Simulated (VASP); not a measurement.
# How plane-wave cutoff and PAW data sets change a VASP run on Co2Si, part 4 of 4

Aim: find what the plane-wave cutoff and PAW data sets change for Co2Si, and what they cost. The series runs use LDA. The start is a cell from a database of measured crystal structures.

VASP 6.6.1, plane waves and PAW; the level of theory is named at each step.

Still holding for the runs below: The magnetic state follows from one typed start and may not be the lowest. The k-mesh is coarse for a metal.

So far. Step 12 (PAW data sets: recommended 54: Co Si): With 88 valence electrons the pressure is -18.64 GPa, +0.00 GPa from the first of the series, after 17 cycles in 65 s. Step 13 (PAW data sets: semicore 64: Co sv Si): With 152 valence electrons the pressure is -20.49 GPa, -1.85 GPa from the first of the series, after 17 cycles in 2.7 min.

## 14. PAW data sets: GW 64: Co sv GW Si GW

This step: LDA, spin-polarised from a ferromagnetic start; plane waves and PAW (Co_sv_GW, Si_GW) (VASP 6.6.1).

File INCAR:

```
SYSTEM = Co2Si
PREC = Accurate
ENCUT = 510
EDIFF = 1E-06
NELM = 100
ISMEAR = -1
SIGMA = 0.05
LREAL = .FALSE.
ALGO = Normal
GGA = CA
NBANDS = 110
ISPIN = 2
MAGMOM = 2 2 2 2 2 2 2 2 0 0 0 0
LASPH = .TRUE.
LMAXMIX = 4
LORBIT = 11
LWAVE = .FALSE.
LCHARG = .FALSE.
KPAR = 8
ISIF = 2
```

File POSCAR:

```
Co2Si
1.0
    4.9180000000      0.0000000000      0.0000000000
    0.0000000000      3.7380000000      0.0000000000
    0.0000000000      0.0000000000      7.1090000000
Co Si
8 4
Direct
    0.9620000000      0.7500000000      0.2180000000
    0.0380000000      0.2500000000      0.7820000000
    0.5380000000      0.2500000000      0.7180000000
    0.4620000000      0.7500000000      0.2820000000
    0.8260000000      0.7500000000      0.5620000000
    0.1740000000      0.2500000000      0.4380000000
    0.6740000000      0.2500000000      0.0620000000
    0.3260000000      0.7500000000      0.9380000000
    0.2980000000      0.7500000000      0.6110000000
    0.7020000000      0.2500000000      0.3890000000
    0.2020000000      0.2500000000      0.1110000000
    0.7980000000      0.7500000000      0.8890000000
```

File KPOINTS:

```
Automatic mesh
0
Gamma
5 6 3
0 0 0
```

Potentials, in the order of the species: Co_sv_GW and Si_GW (PBE family, release 64).

The run is started by

```
$ mpirun -np 8 vasp_std
```

What it wrote:

```text
[... set-up lines as in an earlier step ...]
 entering main loop
       N       E                     dE             d eps       ncg     rms          rms(c)
DAV:   1     0.466767520327E+04    0.46677E+04   -0.51985E+04 14704   0.356E+03
DAV:   2     0.117599791095E+04   -0.34917E+04   -0.32317E+04 13300   0.138E+03
DAV:   3     0.663358981240E+02   -0.11097E+04   -0.10273E+04 17432   0.909E+02
DAV:   4    -0.102518603188E+03   -0.16885E+03   -0.14308E+03 19008   0.515E+02
[...]
DAV:  17    -0.104456443322E+03   -0.61455E-05   -0.54517E-05 19216   0.846E-02    0.462E-03
DAV:  18    -0.104456445058E+03   -0.17359E-05   -0.15731E-05 15848   0.425E-02    0.186E-03
DAV:  19    -0.104456445502E+03   -0.44385E-06   -0.43060E-06 12864   0.285E-02
   1 F= -.10445645E+03 E0= -.10440741E+03  d E =-.980760E-01  mag=     1.7644
```

Wall time 4 min (8 MPI ranks of AMD EPYC 7R43, shared host); peak memory 4.3 GiB.

From OUTCAR (step 14):

```text
  Total      -17.1698922    -18.2518583    -16.8072332      0.0000000      0.0000000      0.0000000
  in kB     -210.4950146   -223.7594234   -206.0489815      0.0000000      0.0000000      0.0000000
  external PRESSURE =    -213.4344731 kB  Pullay stress =       0.0000000 kB

 POSITION                                       TOTAL-FORCE (eV/Angst)
 -----------------------------------------------------------------------------------
      4.73112      2.80350      1.54976         0.018646      0.000000     -0.111726
      0.18688      0.93450      5.55924        -0.018646      0.000000      0.111726
      2.64588      0.93450      5.10426        -0.018646      0.000000     -0.111726
      2.27212      2.80350      2.00474         0.018646      0.000000      0.111726
      4.06227      2.80350      3.99526         0.021806      0.000000      0.003528
      0.85573      0.93450      3.11374        -0.021806     -0.000000     -0.003528
      3.31473      0.93450      0.44076        -0.021806      0.000000      0.003528
      1.60327      2.80350      6.66824         0.021806     -0.000000     -0.003528
      1.46556      2.80350      4.34360        -0.147067     -0.000000     -0.213093
      3.45244      0.93450      2.76540         0.147067      0.000000      0.213093
      0.99344      0.93450      0.78910         0.147067     -0.000000     -0.213093
      3.92456      2.80350      6.31990        -0.147067     -0.000000      0.213093
 -----------------------------------------------------------------------------------
    total drift:                               -0.000000      0.000000     -0.000000

  FREE ENERGIE OF THE ION-ELECTRON SYSTEM (eV)
  ---------------------------------------------------
  free  energy   TOTEN  =      -104.4564455020 eV

  energy  without entropy=     -104.3583694770  energy(sigma->0) =     -104.40740749

 magnetization (x)
# of ion       s       p       d       f       tot
--------------------------------------------------
    1        0.000  -0.002   0.299  -0.000   0.297
    2        0.000  -0.002   0.299  -0.000   0.297
    3        0.000  -0.002   0.299  -0.000   0.297
    4        0.000  -0.002   0.299  -0.000   0.297
    5       -0.001  -0.003   0.184   0.000   0.180
    6       -0.001  -0.003   0.184   0.000   0.180
    7       -0.001  -0.003   0.184   0.000   0.180
    8       -0.001  -0.003   0.184   0.000   0.180
    9       -0.002  -0.009  -0.003   0.000  -0.014
   10       -0.002  -0.009  -0.003   0.000  -0.014
   11       -0.002  -0.009  -0.003   0.000  -0.014
   12       -0.002  -0.009  -0.003   0.000  -0.014
--------------------------------------------------
tot         -0.010  -0.057   1.921  -0.000   1.854

[... 2 parts as in an earlier step ...]

[... 1 further part left out ...]
[key lines of the parts left out:]
E-fermi :   9.6784
```

With 152 valence electrons the pressure is -21.34 GPa, -2.71 GPa from the first of the series, after 19 cycles in 4 min.

## 15. The PAW data sets series as a table

This step: convergence of LDA results with the datasets; plane waves and PAW (VASP 6.6.1).

This step runs nothing: it gathers the runs above.

Differences are taken from the run with minimal 64: Co Si. Results of the series, by row:

| setting | status | pressure (GPa) | largest force difference (meV/Å) | moment (μB) | SCF cycles | wall time (s) |
| --- | --- | --- | --- | --- | --- | --- |
| minimal 64: Co Si, 400 eV | converged | -18.64 | 0 | 1.768 | 17 | 69 |
| recommended 54: Co Si, 400 eV | converged | -18.64 | 0 | 1.768 | 17 | 65 |
| semicore 64: Co_sv Si, 510 eV | converged | -20.49 | 11.8 | 1.793 | 17 | 163 |
| gw 64: Co_sv_GW Si_GW, 510 eV | converged | -21.34 | 18.22 | 1.764 | 19 | 242.1 |

## 16. What came out

| Property | Result |
| --- | --- |
| plane-wave cutoff from which the energy stays within 10 meV/atom of the reference | ENCUT = 270 |
| plane-wave cutoff from which the energy stays within 1 meV/atom of the reference | ENCUT = 430 |
| plane-wave cutoff from which the pressure stays within 0.2 GPa of the reference | ENCUT = 430 |
| spread of the pressure over the plane-wave cutoff | 289 GPa |
| spread of the energy over the plane-wave cutoff | 1664 meV/atom |
| spread of the pressure over the PAW data sets | 2.71 GPa |

**Reading.** From ENCUT = 430 on, the energy stays within 1 meV an atom of the reference, at 87 % of its time. The pressure holds within 0.2 GPa from ENCUT = 430 on. These cutoffs are 0.6 to 2 times the default of the data sets, about 270 eV; at the default the run is off by +2.1 meV an atom, -2.09 GPa, 8.1 meV/Å in forces, and at 1.3 times by -4.4 meV an atom, -0.29 GPa, 2.5 meV/Å in forces. Energy differences between like cells converge faster than these totals. The choice of data set moves the pressure between -21.34 GPa (gw 64: Co_sv_GW Si_GW) and -18.64 GPa (minimal 64: Co Si); the cutoffs differ too (400 and 510 eV). Differences are taken from the run with ENCUT = 540, which is itself not the exact limit. Data sets differ in their zero of energy, so energies are not compared. The runs at ENCUT = 160; ENCUT = 200; ENCUT = 240; ENCUT = 270 are over 30 meV an atom or 2 GPa off and describe the material poorly.

[Lines on the potential files, build, host, timing and source positions are cut from VASP's logs without a mark.]

[Logs are printed without paths, hosts, clocks, repeated set-up lines and the standing remarks that a program may print on its own settings, such as how far it seeks lower states.]

[Hosts, paths, dates, database ids (printed as entryN), source tags and the programs' standing remarks are cut or masked in the printed files.]

[A measured line is paired with the nearest computed mode of its activity, which favours agreement.]

[In band tables of VASP the shares of atoms and orbitals are scaled to a sum of 1 inside the atoms' spheres.]
